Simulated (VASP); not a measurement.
## Nickel: structure and properties in VASP

Aim: relax Nickel with LDA, compute its properties on that cell and hold them against experiment. The steps: full relaxation (LDA), second relaxation, single point with fields (LDA), band structure (LDA), density of states (LDA), core-level energies (LDA) and electric field gradients (LDA). Left out of this account: 1 further run (phonons: it ended without a result to show). The start is a cell from a database of measured crystal structures.

Main program and level: VASP 6.6.1; LDA, spin-polarised from a ferromagnetic start (one magnetic atom a cell); plane waves and PAW (Ni).

Experimental background.

For Ni, face-centered cubic (literature value used as simulation input, 300 K), “Multiple origins of extra electron diffractions in fcc metals” (2023, arxiv:2311.10326) quotes earlier work: lattice constant a (cubic lattice parameter, quoted experimental value) 3.524 Å [literature value at ambient conditions, used as fixed simulation input].

**1. Set-up**

Before any relaxation, the start is as follows. It takes space group Fm-3m (No. 225, cubic). The conventional cell has a = 3.524 Å, b = 3.524 Å, c = 3.524 Å, α = 90.00°, β = 90.00°, γ = 90.00°. Nearest to Ni lie 12 Ni at 2.49 Å.

**2. Full relaxation (LDA)**

The start need not lie at this functional's minimum. ISIF = 3 frees volume, shape and positions, and EDIFFG sets the threshold on forces and stress at which the search stops. LDA, the lowest rung, knows the local density alone.

INCAR reads:

```
SYSTEM = Ni
PREC = Accurate
ENCUT = 400
EDIFF = 1E-06
NELM = 100
ISMEAR = 1
SIGMA = 0.2
LREAL = .FALSE.
ALGO = Normal
GGA = CA
NBANDS = 11
ISPIN = 2
MAGMOM = 1
LMAXMIX = 4
LORBIT = 11
LWAVE = .FALSE.
LCHARG = .FALSE.
KPAR = 2
IBRION = 2
NSW = 60
ISIF = 3
EDIFFG = -0.01
```

POSCAR reads:

```
Ni
1.0
    0.0000000000      1.7619350000      1.7619350000
    1.7619350000      0.0000000000      1.7619350000
    1.7619350000      1.7619350000      0.0000000000
Ni
1
Direct
    0.0000000000      0.0000000000      0.0000000000
```

KPOINTS reads:

```
Automatic mesh
0
Gamma
9 9 9
0 0 0
```

Potentials, in the order of the species: Ni (LDA family, release 64).

The run is started by

```
$ mpirun -np 2 vasp_std
```

The log of the run:

```text
[banner, memory and clock lines left out]
running    2 mpi-ranks, on    1 nodes
 distrk:  each k-point on    1 cores,    2 groups
 distr:  one band on    1 cores,    1 groups

 POSCAR found type information on POSCAR Ni
 POSCAR found :  1 types and       1 ions
 LDA part: xc-table for (Slater(with rela. corr.)+CA(PZ))
 , standard interpolation
 POSCAR, INCAR and KPOINTS ok, starting setup
 FFT: planning ... GRIDC
 FFT: planning ... GRID_SOFT
 FFT: planning ... GRID
 WAVECAR not read
 entering main loop
       N       E                     dE             d eps       ncg     rms          rms(c)
DAV:   1     0.223751732933E+02    0.22375E+02   -0.39227E+03  1658   0.948E+02
DAV:   2    -0.688302768900E+01   -0.29258E+02   -0.27524E+02  1598   0.152E+02
DAV:   3    -0.763081538570E+01   -0.74779E+00   -0.73574E+00  1750   0.280E+01
DAV:   4    -0.763697016933E+01   -0.61548E-02   -0.61536E-02  1726   0.217E+00
DAV:   5    -0.763710559990E+01   -0.13543E-03   -0.13543E-03  1744   0.300E-01    0.102E+01
DAV:   6    -0.695002464368E+01    0.68708E+00   -0.16885E+01  1843   0.586E+01    0.660E+00
DAV:   7    -0.655484614127E+01    0.39518E+00   -0.31897E+00  1834   0.234E+01    0.171E+00
DAV:   8    -0.653791488882E+01    0.16931E-01   -0.19473E-02  2068   0.121E+00    0.889E-01
DAV:   9    -0.653533621703E+01    0.25787E-02   -0.14351E-03  2250   0.293E-01    0.291E-01
DAV:  10    -0.653426877345E+01    0.10674E-02   -0.15636E-03  2214   0.284E-01    0.436E-02
DAV:  11    -0.653427160731E+01   -0.28339E-05   -0.11968E-05  1756   0.398E-02    0.263E-02
DAV:  12    -0.653426892211E+01    0.26852E-05   -0.72919E-06  1243   0.200E-02    0.771E-03
DAV:  13    -0.653426897186E+01   -0.49754E-07   -0.57697E-07   914   0.568E-03
   1 F= -.65342690E+01 E0= -.65341526E+01  d E =-.653427E+01  mag=     0.5064
 curvature:   0.00 expect dE= 0.000E+00 dE for cont linesearch  0.000E+00
 trial: gam= 0.00000 g(F)=  0.916E-66 g(S)=  0.247E+00 ort = 0.000E+00 (trialstep = 0.100E+01)
 search vector abs. value=  0.247E+00
 bond charge predicted
       N       E                     dE             d eps       ncg     rms          rms(c)
DAV:   1    -0.126860190235E+02   -0.61518E+01   -0.85824E+01  1795   0.130E+02    0.232E+01
DAV:   2    -0.757548611130E+01    0.51105E+01   -0.53535E+01  1795   0.118E+02    0.691E+00
DAV:   3    -0.666631408115E+01    0.90917E+00   -0.62836E+00  1828   0.359E+01    0.371E+00
DAV:   4    -0.654524847246E+01    0.12107E+00   -0.97070E-02  2008   0.251E+00    0.200E+00
DAV:   5    -0.650120646547E+01    0.44042E-01   -0.54441E-02  1909   0.160E+00    0.111E+00
DAV:   6    -0.650153488819E+01   -0.32842E-03   -0.19777E-03  1740   0.556E-01    0.240E-01
DAV:   7    -0.650154528888E+01   -0.10401E-04   -0.10432E-04  2227   0.119E-01    0.386E-02
DAV:   8    -0.650154288465E+01    0.24042E-05   -0.74532E-06  1615   0.302E-02    0.160E-02
DAV:   9    -0.650154361854E+01   -0.73389E-06   -0.23820E-07   884   0.638E-03
   2 F= -.65015436E+01 E0= -.65015906E+01  d E =0.327254E-01  mag=     0.5123
[...]
3 F= -.65969655E+01 E0= -.65968986E+01  d E =-.626966E-01  mag=     0.5079
 curvature:  -0.20 expect dE=-0.292E-04 dE for cont linesearch -0.292E-04
 ZBRENT: interpolating
 opt :   0.4785  next Energy=    -6.596991 (dE=-0.627E-01)
 bond charge predicted
       N       E                     dE             d eps       ncg     rms          rms(c)
DAV:   1    -0.659756432199E+01   -0.59870E-03   -0.83407E-03  1852   0.142E+00    0.198E-01
DAV:   2    -0.659714780089E+01    0.41652E-03   -0.70381E-03  1876   0.114E+00    0.883E-02
DAV:   3    -0.659701129475E+01    0.13651E-03   -0.90526E-04  1861   0.435E-01    0.321E-02
DAV:   4    -0.659699795153E+01    0.13343E-04   -0.93586E-06  1821   0.213E-02    0.177E-02
DAV:   5    -0.659699639634E+01    0.15552E-05   -0.29006E-06  1175   0.110E-02    0.310E-03
DAV:   6    -0.659699645817E+01   -0.61831E-07   -0.12523E-07   806   0.384E-03
   4 F= -.65969965E+01 E0= -.65969311E+01  d E =-.627275E-01  mag=     0.5080
 curvature:  -0.18 expect dE=-0.224E-06 dE for cont linesearch -0.224E-06
 trial: gam=-0.00227 g(F)=  0.184E-60 g(S)=  0.128E-05 ort = 0.562E-03 (trialstep = 0.896E+00)
 search vector abs. value=  0.107E-09
 reached required accuracy - stopping structural energy minimisation
```

Elapsed: 5 s, on 2 MPI ranks of AMD EPYC 9R45, shared host; peak memory 0.18 GiB.

The logs omit lines about the potential files and the build; timing stands in the text.

OUTCAR, selected parts (step 2):

```text
ion  position               nearest neighbor table
   1  0.000  0.000  0.000-

  LATTYP: Found a face centered cubic cell.
 ALAT       =     3.5238700000

 Subroutine GETGRP returns: Found 48 space group operations
 (whereof 48 operations were pure point group operations)

The static configuration has the point symmetry O_h .

 Found     35 irreducible k-points:

   k-points           NKPTS =     35   k-points in BZ     NKDIM =     35   number of bands    NBANDS=     11

   dimension x,y,z NGX =    16 NGY =   16 NGZ =   16
   dimension x,y,z NGXF=    32 NGYF=   32 NGZF=   32

   ENCUT  =  400.0 eV  29.40 Ry    5.42 a.u.   4.06  4.06  4.06*2*pi/ulx,y,z

   NELECT =      10.0000    total number of electrons

 k-points in reciprocal lattice and weights: Automatic mesh
   0.00000000  0.00000000  0.00000000       0.001
   0.11111111  0.00000000  0.00000000       0.011
   0.22222222  0.00000000  0.00000000       0.011
   0.33333333  0.00000000  0.00000000       0.011
   0.44444444  0.00000000  0.00000000       0.011
   0.11111111  0.11111111  0.00000000       0.008
   0.22222222  0.11111111  0.00000000       0.033
   0.33333333  0.11111111  0.00000000       0.033
   0.44444444  0.11111111  0.00000000       0.033
[...]
-0.33333333  0.44444444  0.11111111       0.033
  -0.33333333  0.44444444  0.22222222       0.033

 average (electrostatic) potential at core
       1 -80.9063

 E-fermi :  10.2896

 spin component 1
 k-point     1 :       0.0000    0.0000    0.0000
  band No.  band energies     occupation
    ...
      2       7.7723      1.00000
      3       7.7723      1.00000
      4       7.7723      1.00000
      5       9.0854      1.00000
      6       9.0854      1.00000
      7      34.8248      0.00000
      8      39.2758      0.00000
      9      39.2758      0.00000
     10      39.2758      0.00000
     11      42.5683      0.00000

 k-point     2 :       0.1111    0.0000    0.0000
  band No.  band energies     occupation
    ...
      2       7.6357      1.00000
      3       7.8852      1.00000
      4       7.8852      1.00000
      5       9.0420      1.00000
      6       9.0420      1.00000
      7      32.8464      0.00000
      8      36.2383      0.00000
      9      38.4691      0.00000
     10      38.4691      0.00000
     11      43.5873      0.00000

 k-point     3 :       0.2222    0.0000    0.0000
  band No.  band energies     occupation
    ...
      2       7.4024      1.00000
      3       8.0264      1.00000
      4       8.0264      1.00000
      5       9.1003      1.00000
      6       9.1003      1.00000
      7      27.1342      0.00000
      8      35.3102      0.00000
      9      37.4349      0.00000
     10      37.4349      0.00000
     11      43.5460      0.00000

 k-point     4 :       0.3333    0.0000    0.0000
  band No.  band energies     occupation
    ...
      2       7.7466      1.00000
      3       7.9228      1.00000
      4       7.9228      1.00000
      5       9.4767      1.00000
      6       9.4767      1.00000
      7      21.6418      0.00000
      8      34.1982      0.00000
      9      36.7703      0.00000
     10      36.7703      0.00000
     11      41.1089      0.00000

 k-point     5 :       0.4444    0.0000    0.0000
  band No.  band energies     occupation
    ...
      2       7.7835      1.00000
      3       7.7835      1.00000
      4       9.4284      1.00000
      5       9.8234      1.00238
      6       9.8234      1.00238
      7      17.4629      0.00000
      8      33.4118      0.00000
      9      36.4615      0.00000
     10      36.4615      0.00000
     11      39.5949      0.00000

 k-point     6 :       0.1111    0.1111    0.0000
  band No.  band energies     occupation
    ...
      2       7.5129      1.00000
      3       7.9769      1.00000
      4       7.9769      1.00000
      5       8.8496      1.00000
      6       9.1785      1.00000
      7      33.8766      0.00000
      8      35.9212      0.00000
      9      35.9212      0.00000
     10      36.7970      0.00000
     11      45.0394      0.00000

  Total       -0.0029737     -0.0029737     -0.0029737      0.0000000     -0.0000000     -0.0000000
  in kB       -0.4773854     -0.4773854     -0.4773854      0.0000000     -0.0000000     -0.0000000
  external PRESSURE =      -0.4773854 kB  Pullay stress =       0.0000000 kB

  energy-cutoff  :      400.00
  volume of cell :        9.98
      direct lattice vectors                 reciprocal lattice vectors
    -0.000000000  1.708841117  1.708841117    -0.292595956  0.292595956  0.292595956
     1.708841117  0.000000000  1.708841117     0.292595956 -0.292595956  0.292595956
     1.708841117  1.708841117 -0.000000000     0.292595956  0.292595956 -0.292595956

 POSITION                                       TOTAL-FORCE (eV/Angst)
 -----------------------------------------------------------------------------------
      1.70884      1.70884     -0.00000        -0.000000      0.000000      0.000000
 -----------------------------------------------------------------------------------
    total drift:                                0.000000      0.000000      0.000000

  FREE ENERGIE OF THE ION-ELECTRON SYSTEM (eV)
  ---------------------------------------------------
  free  energy   TOTEN  =        -6.5969964582 eV

  energy  without entropy=       -6.5968004787  energy(sigma->0) =       -6.59693113

 reached required accuracy - stopping structural energy minimisation

 total charge
# of ion       s       p       d       tot
------------------------------------------
    1        0.536   0.577   8.372   9.485

 magnetization (x)
# of ion       s       p       d       tot
------------------------------------------
    1       -0.008  -0.023   0.540   0.510

[... 6 further parts left out ...]
```

CONTCAR:

```
Ni
   1.00000000000000
    -0.0000000000000000    1.7088411167605471    1.7088411167605471
     1.7088411167605471    0.0000000000000000    1.7088411167605471
     1.7088411167605471    1.7088411167605471   -0.0000000000000000
  Ni
     1
Direct
     0.0000000000000000    0.0000000000000000    1.0000000000000000
```

The cell holds one magnetic atom, so no antiferromagnetic order fits into it. The k-mesh is coarse for a metal. After so large a change of volume the plane waves of the start cell no longer fit, so the final stress carries a basis-set error. The run keeps the 48 symmetry operations of its start, so it cannot find a distortion of lower symmetry.

Relaxation path:

```csv
step,energy less that of the first step (eV),largest force (eV/Å),pressure (GPa),volume (Å³)
1,0.0000,0.0000,-19.12,10.94
2,0.0327,0.0000,34.64,9.00
3,-0.0627,0.0000,-0.51,10.00
4,-0.0627,0.0000,-0.05,9.98
```

```csv
"conventional cell, symmetrised",before,after,change
a (Å),3.524,3.418,-3.0 %
b (Å),3.524,3.418,-3.0 %
c (Å),3.524,3.418,-3.0 %
volume (Å³/atom),10.94,9.98,-8.8 %
```

Final coordinates:

```cif
data_structure
_symmetry_space_group_name_H-M 'P 1'
_symmetry_Int_Tables_number 1
_cell_length_a 2.4167
_cell_length_b 2.4167
_cell_length_c 2.4167
_cell_angle_alpha 60.000
_cell_angle_beta 60.000
_cell_angle_gamma 60.000
_cell_volume 9.98
loop_
_atom_site_label
_atom_site_type_symbol
_atom_site_fract_x
_atom_site_fract_y
_atom_site_fract_z
_atom_site_occupancy
Ni1 Ni 0.00000 0.00000 0.00000 1
```

Numbers from this step:

- electrons: 10
- bands: 11
- irreducible k-points: 35
- symmetry operations: 48
- free energy (TOTEN): -6.597 eV
- energy at zero smearing: -6.597 eV
- Fermi energy: 10.29 eV
- pressure: -0.04774 GPa
- moment of the cell, from the last line of the log: 0.508 μB
- metallic: yes
- SCF cycles over all ionic steps: 37

Spin moment in the PAW sphere by atom:

```csv
atom,spin moment in the PAW sphere (μB)
Ni1,0.510
```

It ends with forces that vanish by symmetry and a pressure of -0.05 GPa. The volume lies -8.8 % from that of the database's start, which holds the thermal and zero-point expansion of its experiment. LDA is known to overbind.

(Continued in part 2 of 4.)

[Lines on the potential files, build, host, timing and source positions are cut from VASP's logs without a mark.]

[Logs are printed without paths, hosts, clocks, repeated set-up lines and the standing remarks that a program may print on its own settings, such as how far it seeks lower states.]

[Hosts, paths, dates, database ids (printed as entryN), source tags and the programs' standing remarks are cut or masked in the printed files.]

[A measured line is paired with the nearest computed mode of its activity, which favours agreement.]

[In band tables of VASP the shares of atoms and orbitals are scaled to a sum of 1 inside the atoms' spheres.]
